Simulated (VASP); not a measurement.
# HfSiSe (P4/nmm) in VASP: single point with PBEsol

Aim: the single point of HfSiSe with PBEsol.

Everything below comes from runs of VASP 6.6.1. Logs are shortened: lines on timing, memory, paths and dates and some standing lists are left out, and cuts for length are marked.

## Step 1: The cell of the first run

Symmetry: P4/nmm, No. 129, tetragonal system. The conventional cell has a = 3.625 Å, b = 3.625 Å, c = 8.309 Å, α = 90.00°, β = 90.00°, γ = 90.00°. Hf (site symmetry 4mm) has 5 Se at 2.77 to 2.96 Å and 4 Si at 2.81 Å within 3.6 Å. Within 3.4 Å of Si (site symmetry -4m2) lie 4 Si at 2.56 Å and 4 Hf at 2.81 Å. Se (site symmetry 4mm) has 5 Hf at 2.77 to 2.96 Å and 4 Se at 3.20 Å within 3.6 Å.

## Step 2: Single point, PBEsol

Input file INCAR:

```
PREC = Accurate ; ENCUT = 520
EDIFF = 1E-7 ; ISMEAR = -1
SIGMA = 0.1 ; LREAL = F
LASPH = T ; NELM = 100
ALGO = Normal ; ISIF = 2
LWAVE = F ; LCHARG = F
GGA = PS ; NBANDS = 29
```

Input file KPOINTS:

```
Automatic mesh
0
Gamma
  9 9 4
```

Input file POSCAR:

```
HfSiSe
1.0
    3.6252160000      0.0000000000      0.0000000000
    0.0000000000      3.6252160000      0.0000000000
    0.0000000000      0.0000000000      8.3090340000
Hf Si Se
2 2 2
Direct
    0.0000000000      0.5000000000      0.2590000000
    0.5000000000      0.0000000000      0.7410000000
    0.0000000000      0.0000000000      0.0000000000
    0.5000000000      0.5000000000      0.0000000000
    0.0000000000      0.5000000000      0.6150000000
    0.5000000000      0.0000000000      0.3850000000
```

Potentials or basis: VASP PAW PBE potentials, release 64 (Hf_pv, Si, Se).

Launch:

```sh
$ cat potpaw_PBE.64/Hf_pv/POTCAR potpaw_PBE.64/Si/POTCAR potpaw_PBE.64/Se/POTCAR > POTCAR
$ mpirun -np 1 vasp_std > vasp.out
```

OUTCAR:

```text
PREC = Accurate
   ENCUT = 520
   EDIFF = 1E-7
   ISMEAR = -1
   LREAL = F
   LASPH = T
   NELM = 100
   ISIF = 2
   GGA = PS

 ion  position               nearest neighbor table
   1  0.000  0.500  0.259-   6 2.77   6 2.77   6 2.77   6 2.77   4 2.81   4 2.81   3 2.81   3 2.81
                             5 2.96
   2  0.500  0.000  0.741-   5 2.77   5 2.77   5 2.77   5 2.77   4 2.81   3 2.81   3 2.81   4 2.81
                             6 2.96
   3  0.000  0.000  0.000-   4 2.56   4 2.56   4 2.56   4 2.56   2 2.81   2 2.81   1 2.81   1 2.81

   4  0.500  0.500  0.000-   3 2.56   3 2.56   3 2.56   3 2.56   2 2.81   1 2.81   1 2.81   2 2.81

   5  0.000  0.500  0.615-   2 2.77   2 2.77   2 2.77   2 2.77   1 2.96
   6  0.500  0.000  0.385-   1 2.77   1 2.77   1 2.77   1 2.77   2 2.96

  LATTYP: Found a simple tetragonal cell.
 ALAT       =     3.6252160000
 C/A-ratio  =     2.2920107381

  Lattice vectors:

 A1 = (   3.6252160000,   0.0000000000,   0.0000000000)
 A2 = (   0.0000000000,   3.6252160000,   0.0000000000)
 A3 = (   0.0000000000,   0.0000000000,   8.3090340000)

Analysis of symmetry for initial positions (statically):
=====================================================================
 Subroutine PRICEL returns:
 Original cell was already a primitive cell.

 Routine SETGRP: Setting up the symmetry group for a
 simple tetragonal supercell.

 Subroutine GETGRP returns: Found 16 space group operations
 (whereof  8 operations were pure point group operations)
 out of a pool of 16 trial point group operations.

The static configuration has the point symmetry D_2d.
 The point group associated with its full space group is D_4h.

Analysis of symmetry for dynamics (positions and initial velocities):
=====================================================================
 Subroutine PRICEL returns:
 Original cell was already a primitive cell.

 Routine SETGRP: Setting up the symmetry group for a
 simple tetragonal supercell.

 Subroutine GETGRP returns: Found 16 space group operations
 (whereof  8 operations were pure point group operations)
 out of a pool of 16 trial point group operations.

The dynamic configuration has the point symmetry D_2d.
 The point group associated with its full space group is D_4h.

 Subroutine INISYM returns: Found 16 space group operations
 (whereof  8 operations are pure point group operations),
 and found     1 'primitive' translations

----------------------------------------------------------------------------------------

                                     Primitive cell

  volume of cell :     109.1989

  direct lattice vectors                    reciprocal lattice vectors
     3.625216000  0.000000000  0.000000000     0.275845632  0.000000000  0.000000000
     0.000000000  3.625216000  0.000000000     0.000000000  0.275845632  0.000000000
     0.000000000  0.000000000  8.309034000     0.000000000  0.000000000  0.120350934

  length of vectors
     3.625216000  3.625216000  8.309034000     0.275845632  0.275845632  0.120350934

  position of ions in fractional coordinates (direct lattice)
     0.000000000  0.500000000  0.259000000
     0.500000000  0.000000000  0.741000000
     0.000000000  0.000000000  0.000000000
     0.500000000  0.500000000  0.000000000
     0.000000000  0.500000000  0.615000000
     0.500000000  0.000000000  0.385000000

  ion indices of the primitive-cell ions
   primitive index   ion index
                 1           1
                 2           2
                 3           3
                 4           4
                 5           5
                 6           6

----------------------------------------------------------------------------------------

 KPOINTS: Automatic mesh

Automatic generation of k-mesh.
 Grid dimensions read from file:
 generate k-points for:    9    9    4

 Generating k-lattice:

  Cartesian coordinates                     Fractional coordinates (reciprocal lattice)
     0.030649515  0.000000000  0.000000000     0.111111111  0.000000000  0.000000000
     0.000000000  0.030649515  0.000000000     0.000000000  0.111111111  0.000000000
     0.000000000  0.000000000  0.030087733     0.000000000  0.000000000  0.250000000

  Length of vectors
     0.030649515  0.030649515  0.030087733

  Shift w.r.t. Gamma in fractional coordinates (k-lattice)
     0.000000000  0.000000000  0.000000000

 Subroutine IBZKPT returns following result:
 ===========================================

 Found     45 irreducible k-points:

 Following reciprocal coordinates:
            Coordinates               Weight
  0.000000  0.000000  0.000000      1.000000
  0.111111  0.000000  0.000000      4.000000
  0.222222  0.000000  0.000000      4.000000
  0.333333  0.000000  0.000000      4.000000
  0.444444  0.000000  0.000000      4.000000
  0.111111  0.111111  0.000000      4.000000
[... 16 lines left out ...]
  0.333333  0.111111  0.250000     16.000000
  0.444444  0.111111  0.250000     16.000000
 [... further k-points ...]
   k-points           NKPTS =     45   k-points in BZ     NKDIM =     45   number of bands    NBANDS=     29
   number of dos      NEDOS =    301   number of ions     NIONS =      6
   total plane-waves  NPLWV =  50176
   dimension x,y,z NGX =    28 NGY =   28 NGZ =   64
   dimension x,y,z NGXF=    56 NGYF=   56 NGZF=  128
   ions per type =               2   2   2
   NGX,Y,Z   is equivalent  to a cutoff of  12.84, 12.84, 12.81 a.u.
   NGXF,Y,Z  is equivalent  to a cutoff of  25.68, 25.68, 25.61 a.u.
 SYSTEM =  unknown system
   PREC   = accura    normal or accurate (medium, high low for compatibility)
   ISTART =      0    job   : 0-new  1-cont  2-samecut
   ICHARG =      2    charge: 1-file 2-atom 10-const
   ISPIN  =      1    spin polarized calculation?
   LNONCOLLINEAR =      F non collinear calculations
   LSORBIT =      F    spin-orbit coupling
   LASPH  =      T    aspherical Exc in radial PAW
   ENCUT  =  520.0 eV  38.22 Ry    6.18 a.u.   6.74  6.74 15.45*2*pi/ulx,y,z
   NELM   =    100;   NELMIN=  2; NELMDL= -5     # of ELM steps
   EDIFF  = 0.1E-06   stopping-criterion for ELM
   LREAL  =      F    real-space projection
   EDIFFG = 0.1E-05   stopping-criterion for IOM
   NSW    =      0    number of steps for IOM
   IBRION =     -1    ionic relax: 0-MD 1-quasi-New 2-CG
   NFREE  =      0    steps in history (QN), initial steepest desc. (CG)
   ISIF   =      2    stress and relaxation
   ISYM   =      2    0-nonsym 1-usesym 2-fastsym
   POTIM  = 0.5000    time-step for ionic-motion
   TEBEG  =    0.0;   TEEND  =   0.0 temperature during run
   PSTRESS=    0.0 pullay stress
   NELECT =      40.0000    total number of electrons
   NUPDOWN=      -1.0000    fix difference up-down
   EMIN   =  10.00;   EMAX   =-10.00  energy-range for DOS
   EFERMI =   0.00;   METHOD = LEGACY
   ISMEAR =    -1;   SIGMA  =   0.10  broadening in eV -4-tet -1-fermi 0-gaus
   EFERMI_NEDOS =   21; number of points for ismear=-14 and -15
   IALGO  =     38    algorithm
   IMIX   =      4    mixing-type and parameters
     AMIX     =   0.40;   BMIX     =  1.00
     AMIX_MAG =   1.60;   BMIX_MAG =  1.00
  volume/ion in A,a.u.               =      18.20       122.82
  Fermi-wavevector in a.u.,A,eV,Ry     =   1.171356  2.213541 18.668196  1.372074
  Thomas-Fermi vector in A             =   2.307800
   LORBIT       =      0    0 simple, 1 ext, 2 COOP (PROOUT), +10 PAW based schemes
   GGA     = PS    functional components
   LHFCALC =     F    Hartree Fock is set to
   AEXX    =    0.0000 exact exchange contribution
   IVDW    =     0    specifies the selected vdW correction
   LEPSILON=     F    determine dielectric tensor
   LRPA    =     F    only Hartree local field effects (RPA)
 non-spin polarized calculation
  energy-cutoff  :      520.00
  volume of cell :      109.20
 maximum number of plane-waves:      2975
 NGX is ok and might be reduce to    28
   NGX = 13   NGY = 13   NGZ = 31

 number of electron      40.0000004 magnetization

 Free energy of the ion-electron system (eV)
  ---------------------------------------------------
  ext. energy  EPLUGINS =         0.00000000
  ---------------------------------------------------
  free energy    TOTEN  =       -46.67296586 eV

  energy without entropy =      -46.63861349  energy(sigma->0) =      -46.65578968

 E-fermi :   7.1331     XC(G=0): -11.2406

 val. band max:        7.0485940906   @ k =   0.4444   0.0000   0.2500
 cond. band min:       7.1340651575   @ k =   0.2222   0.0000   0.5000
 fundamental gap:      0.0854710669
 Fermi energy:         7.1331383537

 k-point     1 :       0.0000    0.0000    0.0000
  band No.  band energies     occupation
      1     -24.1935      2.00000
      2     -24.1721      2.00000
      3     -24.1557      2.00000
      4     -24.1557      2.00000
      5     -24.1537      2.00000
      6     -24.1537      2.00000
[... 21 lines left out ...]
     28      11.0679      0.00000
     29      11.8388      0.00000

 k-point     2 :       0.1111    0.0000    0.0000
  band No.  band energies     occupation
      1     -24.1912      2.00000
      2     -24.1721      2.00000
      3     -24.1701      2.00000
      4     -24.1692      2.00000
      5     -24.1541      2.00000
      6     -24.1522      2.00000
[... 21 lines left out ...]
     28      10.8292      0.00000
     29      11.3222      0.00000

 k-point     3 :       0.2222    0.0000    0.0000
  band No.  band energies     occupation
      1     -24.2107      2.00000
      2     -24.2100      2.00000
      3     -24.1834      2.00000
      4     -24.1677      2.00000
      5     -24.1498      2.00000
      6     -24.1483      2.00000
[... 21 lines left out ...]
     28      10.5163      0.00000
     29      11.5473      0.00000

 k-point     4 :       0.3333    0.0000    0.0000
  band No.  band energies     occupation
      1     -24.2550      2.00000
      2     -24.2544      2.00000
      3     -24.1755      2.00000
      4     -24.1651      2.00000
      5     -24.1450      2.00000
      6     -24.1440      2.00000
[... 21 lines left out ...]
     28      10.6232      0.00000
     29      10.9363      0.00000

 k-point     5 :       0.4444    0.0000    0.0000
  band No.  band energies     occupation
      1     -24.2836      2.00000
      2     -24.2834      2.00000
      3     -24.1685      2.00000
      4     -24.1649      2.00000
      5     -24.1416      2.00000
      6     -24.1413      2.00000
[... 21 lines left out ...]
     28      10.6070      0.00000
     29      10.7875      0.00000
[... 510 lines left out ...]
     28      10.8141      0.00000
     29      11.6248      0.00000

 k-point    22 :       0.2222    0.1111    0.2500
  band No.  band energies     occupation
      1     -24.2088      2.00000
      2     -24.2082      2.00000
      3     -24.1793      2.00000
      4     -24.1685      2.00000
      5     -24.1647      2.00000
      6     -24.1632      2.00000
[... 21 lines left out ...]
     28      10.6921      0.00000
     29      11.3099      0.00000

 k-point    23 :       0.3333    0.1111    0.2500
  band No.  band energies     occupation
      1     -24.2525      2.00000
      2     -24.2522      2.00000
      3     -24.1722      2.00000
      4     -24.1649      2.00000
      5     -24.1596      2.00000
      6     -24.1586      2.00000
[... 21 lines left out ...]
     28      10.9289      0.00000
     29      11.1667      0.00000

 k-point    24 :       0.4444    0.1111    0.2500
  band No.  band energies     occupation
      1     -24.2809      2.00000
      2     -24.2808      2.00000
      3     -24.1662      2.00000
      4     -24.1637      2.00000
      5     -24.1561      2.00000
      6     -24.1558      2.00000
[... 21 lines left out ...]
     28      10.7395      0.00000
     29      11.4700      0.00000

 [... further k-points ...]

------------------------ aborting loop because EDIFF is reached ----------------------------------------

  FORCE on cell =-STRESS in cart. coord.  units (eV):
  Direction    XX          YY          ZZ          XY          YZ          ZX
  --------------------------------------------------------------------------------------
  -------------------------------------------------------------------------------------
  Total       -3.2118896     -3.2118896     -3.7354073      0.0000000     -0.0000000      0.0000000
  in kB      -47.1251652    -47.1251652    -54.8062678      0.0000000     -0.0000000      0.0000000
  external PRESSURE =     -49.6855327 kB  Pullay stress =       0.0000000 kB

 VOLUME and BASIS-vectors are now :
 -----------------------------------------------------------------------------
  energy-cutoff  :      520.00
  volume of cell :      109.20
      direct lattice vectors                 reciprocal lattice vectors
     3.625216000  0.000000000  0.000000000     0.275845632  0.000000000  0.000000000
     0.000000000  3.625216000  0.000000000     0.000000000  0.275845632  0.000000000
     0.000000000  0.000000000  8.309034000     0.000000000  0.000000000  0.120350934

 POSITION                                       TOTAL-FORCE (eV/Angst)
 -----------------------------------------------------------------------------------
      0.00000      1.81261      2.15204         0.000000     -0.000000     -0.266663
      1.81261      0.00000      6.15699        -0.000000      0.000000      0.266663
      0.00000      0.00000      0.00000        -0.000000     -0.000000      0.000000
      1.81261      1.81261      0.00000         0.000000      0.000000      0.000000
      0.00000      1.81261      5.11006        -0.000000      0.000000      0.398788
      1.81261      0.00000      3.19898         0.000000      0.000000     -0.398788
 -----------------------------------------------------------------------------------
    total drift:                                0.000000      0.000000     -0.000000

  FREE ENERGIE OF THE ION-ELECTRON SYSTEM (eV)
  ---------------------------------------------------
  free  energy   TOTEN  =       -46.6729658625 eV

  energy  without entropy=      -46.6386134924  energy(sigma->0) =      -46.65578968
```

Run time: 2 min. Hardware: 1 thread of Intel Xeon Platinum 8488C (Sapphire Rapids), shared host; peak memory 0.3 GiB.

What came out:

* Free energy: -46.6730 eV
* Pressure: -5.0 GPa
* Largest force: 0.399 eV/Å
* Band gap on the k mesh: zero (band 20 reaches 7.21 eV, above the bottom of band 21 at 6.88 eV)

Forces in eV/Å, atoms in the order of the input:
```
Hf   0.000  0.000 -0.267
Hf   0.000  0.000  0.267
Si   0.000  0.000  0.000
Si   0.000  0.000  0.000
Se   0.000  0.000  0.399
Se   0.000  0.000 -0.399
```

Stress tensor (GPa, compression positive):
```
-4.71  0.00  0.00
 0.00 -4.71  0.00
 0.00  0.00 -5.48
```

Caveat: the PAW data sets were made with another functional, which shifts forces and pressure a little; spin-orbit coupling is left out, which moves the levels of the heavy elements.
